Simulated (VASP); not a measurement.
A run of VASP 6.6.1:

INCAR

```
ALGO     = Fast           # electronic algorithm
EDIFF    = 1E-6           # SCF threshold, eV
ENCUT    = 520            # plane-wave cutoff, eV
GGA      = PE             # functional
ISIF     = 2              # what is computed and relaxed
ISMEAR   = 0              # smearing method
LASPH    = T              # aspherical terms in the spheres
LCHARG   = F              # write CHGCAR
LREAL    = F              # projectors in reciprocal space
LWAVE    = F              # write WAVECAR
NELM     = 80             # most SCF steps
PREC     = Accurate       # precision mode
SIGMA    = 0.014          # smearing width, eV
```

KPOINTS

```
k-points
0
Gamma
  7 7 7
```

The input POSCAR:

```
ScF3
1.0
    4.0124500000      0.0000000000      0.0000000000
    0.0000000000      4.0124500000      0.0000000000
    0.0000000000      0.0000000000      4.0124500000
Sc F
1 3
Direct
    0.0000000000      0.0000000000      0.0000000000
    0.0000000000      0.0000000000      0.5000000000
    0.0000000000      0.5000000000      0.0000000000
    0.5000000000      0.0000000000      0.0000000000
```

Potentials or basis: VASP PAW PBE potentials, release 64 (Sc_sv, F).

Command:

```bash
$ cat potpaw_PBE.64/Sc_sv/POTCAR potpaw_PBE.64/F/POTCAR > POTCAR
$ mpirun -np 1 vasp_std > vasp.out
```

Hardware: 1 thread of Intel(R) Xeon(R) 6975P-C (Granite Rapids), on a shared host.

**Question.** Estimate the wall time of this run.

**Answer.** Run time: 14 s on 1 thread of Intel(R) Xeon(R) 6975P-C (Granite Rapids), on a shared host, peak memory 0.17 GiB. Counts: scf iterations 17, k points 20.
